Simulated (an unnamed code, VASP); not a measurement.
# Cross-check of InAs between VASP and the unnamed code, part 2 of 2

Aim: how closely do two programs agree when they are given the same cell, functional and k mesh? The cell is taken from a series of runs on this material, whose earlier steps may have relaxed, scaled, displaced or heated it; both programs get it as it stands.

VASP 6.6.1 and the unnamed code.

So far: Set-up; the unnamed code: zone-centre phonons, r2SCAN.

## 3. VASP: zone-centre phonons, r2SCAN

Level of this step: r2SCAN; plane waves and PAW (In_d, As) (VASP).

The same cell, functional, mesh and smearing now go to VASP, with its own data sets.

Lines of VASP's logs that name or quote its potential files are left out.

Input file INCAR:

```
SYSTEM = InAs
PREC = Accurate
ENCUT = 550
EDIFF = 1E-08
NELM = 120
ISMEAR = 1
SIGMA = 0.2
LREAL = .FALSE.
ALGO = Normal
METAGGA = R2SCAN
LASPH = .TRUE.
NBANDS = 15
LORBIT = 11
LWAVE = .FALSE.
LCHARG = .FALSE.
ISIF = 2
IBRION = 6
NFREE = 2
POTIM = 0.015
NSW = 1
GGA_COMPAT = .FALSE.
LMIXTAU = .TRUE.
KPAR = 2
```

Input file POSCAR:

```
InAs
1.0
    0.0000000000      3.0542917475      3.0542917475
    3.0542917475      0.0000000000      3.0542917475
    3.0542917475      3.0542917475      0.0000000000
In As
1 1
Direct
    0.0000000000      0.0000000000      0.0000000000
    0.2500000000      0.2500000000      0.2500000000
```

Input file KPOINTS:

```
Automatic mesh
0
Gamma
12 12 12
0 0 0
```

Potentials, in the order of the species: In_d and As (PBE family, release 64).

Launch:

```console
mpirun -np 2 vasp_std
```

Numbers of over 12 decimals in the logs are rounded to 6 here.

Log:

```text
[banner, memory and clock lines left out]
running    2 mpi-ranks, on    1 nodes
 distrk:  each k-point on    1 cores,    2 groups
 distr:  one band on    1 cores,    1 groups

 POSCAR found type information on POSCAR InAs
 POSCAR found :  2 types and       2 ions
|                                                                             |
|               ----> ADVICE to this user running VASP <----                  |
|                                                                             |
|     You enforced a specific xc type in the INCAR file but a different       |
|     [... a line on the potential file left out ...]
|     I HOPE YOU KNOW WHAT YOU ARE DOING!                                     |
|                                                                             |

 LDA part: xc-table for (None), standard interpolation
 POSCAR, INCAR and KPOINTS ok, starting setup
 FFT: planning ... GRIDC
 FFT: planning ... GRID_SOFT
 FFT: planning ... GRID
 WAVECAR not read
 entering main loop
       N       E                     dE             d eps       ncg     rms          rms(c)
DAV:   1     0.844100235346E+02    0.84410E+02   -0.89126E+03  2167   0.137E+03
DAV:   2    -0.331747694386E+02   -0.11758E+03   -0.11309E+03  2321   0.314E+02
DAV:   3    -0.412408706935E+02   -0.80661E+01   -0.80146E+01  2825   0.830E+01
DAV:   4    -0.414541900170E+02   -0.21332E+00   -0.21326E+00  2697   0.146E+01
DAV:   5    -0.414637516109E+02   -0.95616E-02   -0.95614E-02  3328   0.260E+00    0.591E+00
DAV:   6    -0.380255243056E+02    0.34382E+01   -0.19967E+00  2615   0.319E+01    0.306E+00
DAV:   7    -0.380216413388E+02    0.38830E-02   -0.62645E-01  2272   0.109E+01    0.150E+00
DAV:   8    -0.380086263010E+02    0.13015E-01   -0.37391E-01  2160   0.707E+00    0.108E+00
DAV:   9    -0.380089478396E+02   -0.32154E-03   -0.20720E-02  2762   0.155E+00    0.849E-01
DAV:  10    -0.380540595480E+02   -0.45112E-01   -0.75407E-02  2297   0.301E+00    0.337E-01
DAV:  11    -0.380615685467E+02   -0.75090E-02   -0.14407E-02  2279   0.126E+00    0.311E-01
DAV:  12    -0.380608321892E+02    0.73636E-03   -0.38307E-03  2244   0.681E-01    0.239E-01
DAV:  13    -0.380606173838E+02    0.21481E-03   -0.25051E-03  2245   0.624E-01    0.889E-02
DAV:  14    -0.380620187137E+02   -0.14013E-02   -0.87993E-04  2321   0.278E-01    0.370E-02
[...]
DAV:  19    -0.380621630107E+02    0.10655E-05   -0.13126E-06  2468   0.110E-02    0.565E-03
DAV:  20    -0.380621644440E+02   -0.14333E-05   -0.63726E-07  2293   0.113E-02    0.264E-03
DAV:  21    -0.380621646207E+02   -0.17670E-06   -0.33673E-07  3000   0.537E-03    0.995E-04
DAV:  22    -0.380621645592E+02    0.61510E-07   -0.73204E-08  2773   0.207E-03    0.323E-04
DAV:  23    -0.380621645806E+02   -0.21366E-07   -0.64262E-09  1822   0.822E-04    0.105E-04
DAV:  24    -0.380621645498E+02    0.30791E-07   -0.29526E-09  1304   0.554E-04    0.463E-05
DAV:  25    -0.380621645620E+02   -0.12211E-07   -0.61227E-10  1234   0.364E-04    0.316E-05
DAV:  26    -0.380621645586E+02    0.34104E-08   -0.10958E-10  1199   0.117E-04
   1 F= -.38062165E+02 E0= -.38062319E+02  d E =0.462067E-03
[...]
2 F= -.38061344E+02 E0= -.38061498E+02  d E =0.463511E-03
[...]
3 F= -.38061344E+02 E0= -.38061498E+02  d E =0.463512E-03
[...]
4 F= -.38061344E+02 E0= -.38061498E+02  d E =0.463512E-03
 Finite differences progress:
  Degree of freedom:   2/  2
  Displacement:        1/  2
  Total:               3/  4
 bond charge predicted
       N       E                     dE             d eps       ncg     rms          rms(c)
DAV:   1    -0.380594960640E+02    0.18477E-02   -0.25910E-01  8414   0.219E+00    0.206E-01
DAV:   2    -0.380613369903E+02   -0.18409E-02   -0.98857E-03 10444   0.677E-01    0.742E-02
DAV:   3    -0.380612211488E+02    0.11584E-03   -0.23777E-04  9962   0.156E-01    0.227E-02
DAV:   4    -0.380612716685E+02   -0.50520E-04   -0.31905E-04  8778   0.125E-01    0.142E-02
DAV:   5    -0.380613350342E+02   -0.63366E-04   -0.34644E-05  9401   0.395E-02    0.117E-02
DAV:   6    -0.380613322634E+02    0.27708E-05   -0.17111E-06 12390   0.995E-03    0.727E-03
DAV:   7    -0.380613423301E+02   -0.10067E-04   -0.69010E-06  8918   0.179E-02    0.252E-03
DAV:   8    -0.380613434514E+02   -0.11213E-05   -0.10509E-06  9611   0.838E-03    0.156E-03
DAV:   9    -0.380613436920E+02   -0.24055E-06   -0.25093E-07  9828   0.406E-03    0.861E-04
DAV:  10    -0.380613437208E+02   -0.28873E-07   -0.91739E-08  9310   0.297E-03    0.609E-04
DAV:  11    -0.380613437711E+02   -0.50298E-07   -0.26826E-08  9744   0.160E-03    0.269E-04
DAV:  12    -0.380613437768E+02   -0.56657E-08   -0.36530E-09  7028   0.452E-04
   5 F= -.38061344E+02 E0= -.38061498E+02  d E =0.463511E-03
 Finite differences progress:
  Degree of freedom:   2/  2
  Displacement:        2/  2
  Total:               4/  4
```

From OUTCAR (step 3):

```text
ion  position               nearest neighbor table
   1  0.000  0.000  0.000-   2 2.65   2 2.65   2 2.65   2 2.65
   2  0.250  0.250  0.250-   1 2.65   1 2.65   1 2.65   1 2.65

  LATTYP: Found a face centered cubic cell.
 ALAT       =     6.1085834950

 Subroutine GETGRP returns: Found 24 space group operations
 (whereof 24 operations were pure point group operations)

The static configuration has the point symmetry T_d .

 Found     72 irreducible k-points:

   k-points           NKPTS =     72   k-points in BZ     NKDIM =     72   number of bands    NBANDS=     15

   dimension x,y,z NGX =    36 NGY =   36 NGZ =   36
   dimension x,y,z NGXF=    72 NGYF=   72 NGZF=   72

   ENCUT  =  550.0 eV  40.42 Ry    6.36 a.u.   8.26  8.26  8.26*2*pi/ulx,y,z

   NELECT =      18.0000    total number of electrons

 k-points in reciprocal lattice and weights: Automatic mesh
   0.00000000  0.00000000  0.00000000       0.001
   0.08333333  0.00000000  0.00000000       0.005
   0.16666667  0.00000000  0.00000000       0.005
   0.25000000  0.00000000  0.00000000       0.005
   0.33333333  0.00000000  0.00000000       0.005
   0.41666667  0.00000000  0.00000000       0.005
   0.50000000  0.00000000  0.00000000       0.002
   0.08333333  0.08333333  0.00000000       0.003
   0.16666667  0.08333333  0.00000000       0.014
[...]
-0.33333333  0.50000000  0.16666667       0.007
  -0.25000000  0.50000000  0.25000000       0.003

 average (electrostatic) potential at core
       1-102.4727       2 -54.4272

 E-fermi :   4.0288

 k-point     1 :       0.0000    0.0000    0.0000
  band No.  band energies     occupation
    ...
      6      -8.1341      2.00000
      7       3.9380      1.68781
      8       3.9683      1.48721
      9       3.9974      1.26183
     10       4.0503      0.81890
     11       8.2045      0.00000
     12       8.2251      0.00000
     13       8.2474      0.00000
     14      11.9205      0.00000
     15      14.0663      0.00000

 k-point     2 :       0.0833    0.0000    0.0000
  band No.  band energies     occupation
    ...
      5     -10.6894      2.00000
      6      -8.0614      2.00000
      7       2.7871      2.00000
      8       3.8692      1.97907
      9       3.9090      1.83914
     10       4.9765     -0.00000
     11       8.2583      0.00000
     12       8.3378      0.00000
     13       8.3714      0.00000
     14      12.3542      0.00000
    ...

 k-point     3 :       0.1667    0.0000    0.0000
  band No.  band energies     occupation
    ...
      5     -10.6893      2.00000
      6      -7.8516      2.00000
      7       1.5156      2.00000
      8       3.6502      2.02223
      9       3.6921      2.03854
     10       5.4741     -0.00000
     11       8.6092      0.00000
     12       8.6435      0.00000
     13       8.6905      0.00000
     14      13.0052      0.00000
    ...

  Total        0.0055569      0.0075222      0.0075222      0.0000000      0.1104532      0.0000000
  in kB        0.1562358      0.2114918      0.2114918      0.0000000      3.1054700      0.0000000
  external PRESSURE =       0.1930731 kB  Pullay stress =       0.0000000 kB

  energy-cutoff  :      550.00
  volume of cell :       56.99
      direct lattice vectors                 reciprocal lattice vectors
     0.000000000  3.054291748  3.054291748    -0.163704073  0.163704073  0.163704073
     3.054291748  0.000000000  3.054291748     0.163704073 -0.163704073  0.163704073
     3.054291748  3.054291748  0.000000000     0.163704073  0.163704073 -0.163704073

 POSITION                                       TOTAL-FORCE (eV/Angst)
 -----------------------------------------------------------------------------------
      0.00000      0.00000      0.00000        -0.109494      0.000000      0.000000
      1.51215      1.52715      1.52715         0.109494      0.000000      0.000000
 -----------------------------------------------------------------------------------
    total drift:                                0.000054     -0.000000     -0.000000

  FREE ENERGIE OF THE ION-ELECTRON SYSTEM (eV)
  ---------------------------------------------------
  free  energy   TOTEN  =       -38.0613437768 eV

  energy  without entropy=      -38.0618072878  energy(sigma->0) =      -38.06149828

 Eigenvectors and eigenvalues of the dynamical matrix
 ----------------------------------------------------

   1 f  =    6.272479 THz    39.411147 2PiTHz  209.227372 cm-1    25.940876 meV
             X         Y         Z           dx          dy          dz
      0.000000  0.000000  0.000000     0.000000    0.628303    0.000000
      1.527146  1.527146  1.527146     0.000000   -0.777969    0.000000

   2 f  =    6.272479 THz    39.411147 2PiTHz  209.227372 cm-1    25.940876 meV
             X         Y         Z           dx          dy          dz
      0.000000  0.000000  0.000000    -0.628303    0.000000    0.000000
      1.527146  1.527146  1.527146     0.777969    0.000000    0.000000

   3 f  =    6.272479 THz    39.411147 2PiTHz  209.227372 cm-1    25.940876 meV
             X         Y         Z           dx          dy          dz
      0.000000  0.000000  0.000000     0.000000    0.000000   -0.628303
      1.527146  1.527146  1.527146     0.000000    0.000000    0.777969

   4 f/i=    0.000626 THz     0.003932 2PiTHz    0.020872 cm-1     0.002588 meV
             X         Y         Z           dx          dy          dz
      0.000000  0.000000  0.000000     0.777969    0.000000    0.000000
      1.527146  1.527146  1.527146     0.628303    0.000000    0.000000

   5 f/i=    0.000626 THz     0.003932 2PiTHz    0.020872 cm-1     0.002588 meV
             X         Y         Z           dx          dy          dz
      0.000000  0.000000  0.000000     0.000000   -0.777969    0.000000
      1.527146  1.527146  1.527146     0.000000   -0.628303    0.000000

   6 f/i=    0.000626 THz     0.003932 2PiTHz    0.020872 cm-1     0.002588 meV
             X         Y         Z           dx          dy          dz
      0.000000  0.000000  0.000000     0.000000    0.000000    0.777969
      1.527146  1.527146  1.527146     0.000000    0.000000    0.628303

 ELASTIC MODULI CONTR FROM IONIC RELAXATION (kBar)
 Direction    XX          YY          ZZ          XY          YZ          ZX
 --------------------------------------------------------------------------------
 XX          -0.0000     -0.0000     -0.0000     -0.0000      0.0000      0.0000
 YY          -0.0000     -0.0000     -0.0000     -0.0000     -0.0000      0.0000
 ZZ          -0.0000     -0.0000     -0.0000      0.0000     -0.0000      0.0000
 XY          -0.0000     -0.0000      0.0000   -208.7529     -0.0000     -0.0000
 YZ           0.0000     -0.0000     -0.0000     -0.0000   -208.7529     -0.0000
 ZX           0.0000      0.0000      0.0000     -0.0000     -0.0000   -208.7529
 --------------------------------------------------------------------------------

 total charge
# of ion       s       p       d       tot
------------------------------------------
    1        0.835   0.733   9.887  11.455
    2        1.215   1.597   0.021   2.833
--------------------------------------------------
tot          2.049   2.331   9.908  14.288

[... 3 further parts left out ...]
```

CONTCAR:

```
InAs
   1.00000000000000
     0.0000000000000000    3.0542917475000002    3.0542917475000002
     3.0542917475000002    0.0000000000000000    3.0542917475000002
     3.0542917475000002    3.0542917475000002    0.0000000000000000
  In              As
     1     1
Direct
     0.0000000000000000    0.0000000000000000    0.0000000000000000
     0.2524555610989483    0.2475444389010517    0.2475444389010517
```

Methfessel-Paxton smearing is not meant for a cell with a gap.

Levels, forces or a CONTCAR printed for this step are those of its last displaced cell, not of the structure at rest.

## 4. Comparison

Known differences besides the potentials themselves: VASP keeps PBE cores, the unnamed code makes them for the functional; the data sets hold 28 valence electrons in the unnamed code (on its PAW soft_1 files) and 18 in VASP; the cutoff is 500 eV in the unnamed code and 550 eV in VASP; VASP uses finite displacements, the unnamed code perturbation theory. Total energies have different zeros and are not compared.

The two programs side by side:

| quantity | unnamed code | VASP | difference |
| --- | --- | --- | --- |
| optical mode 1 to 3 (cm⁻¹) | 208.8 | 209.2 | -0.21 % |

Modes are paired by rising frequency, not by their patterns, so a pair may set unlike modes beside each other; they are those without the splitting of longitudinal modes.

## 5. Outcome

* r.m.s. difference of the optical zone-centre modes, each program's sorted by frequency (zone-centre phonons, r2SCAN): 0.44 cm⁻¹

**Reading.** The r.m.s. difference of the optical zone-centre modes, each program's sorted by frequency is 0.44 cm⁻¹ (zone-centre phonons, r2SCAN). The data sets hold unlike numbers of valence electrons (28 in the unnamed code and 18 in VASP), so part of the differences may come from the potentials. Such differences can come from data sets, numerical settings and the points named under the comparisons, not from the functional's error against experiment.

[Lines on the potential files, build, host, timing and source positions are cut from VASP's logs without a mark.]

[Logs are printed without paths, hosts, clocks, repeated set-up lines and the standing remarks that a program may print on its own settings, such as how far it seeks lower states.]

[Hosts, paths, dates, database ids (printed as entryN), source tags and the programs' standing remarks are cut or masked in the printed files.]

[VASP runs that did not converge can be left out without a line of their own.]
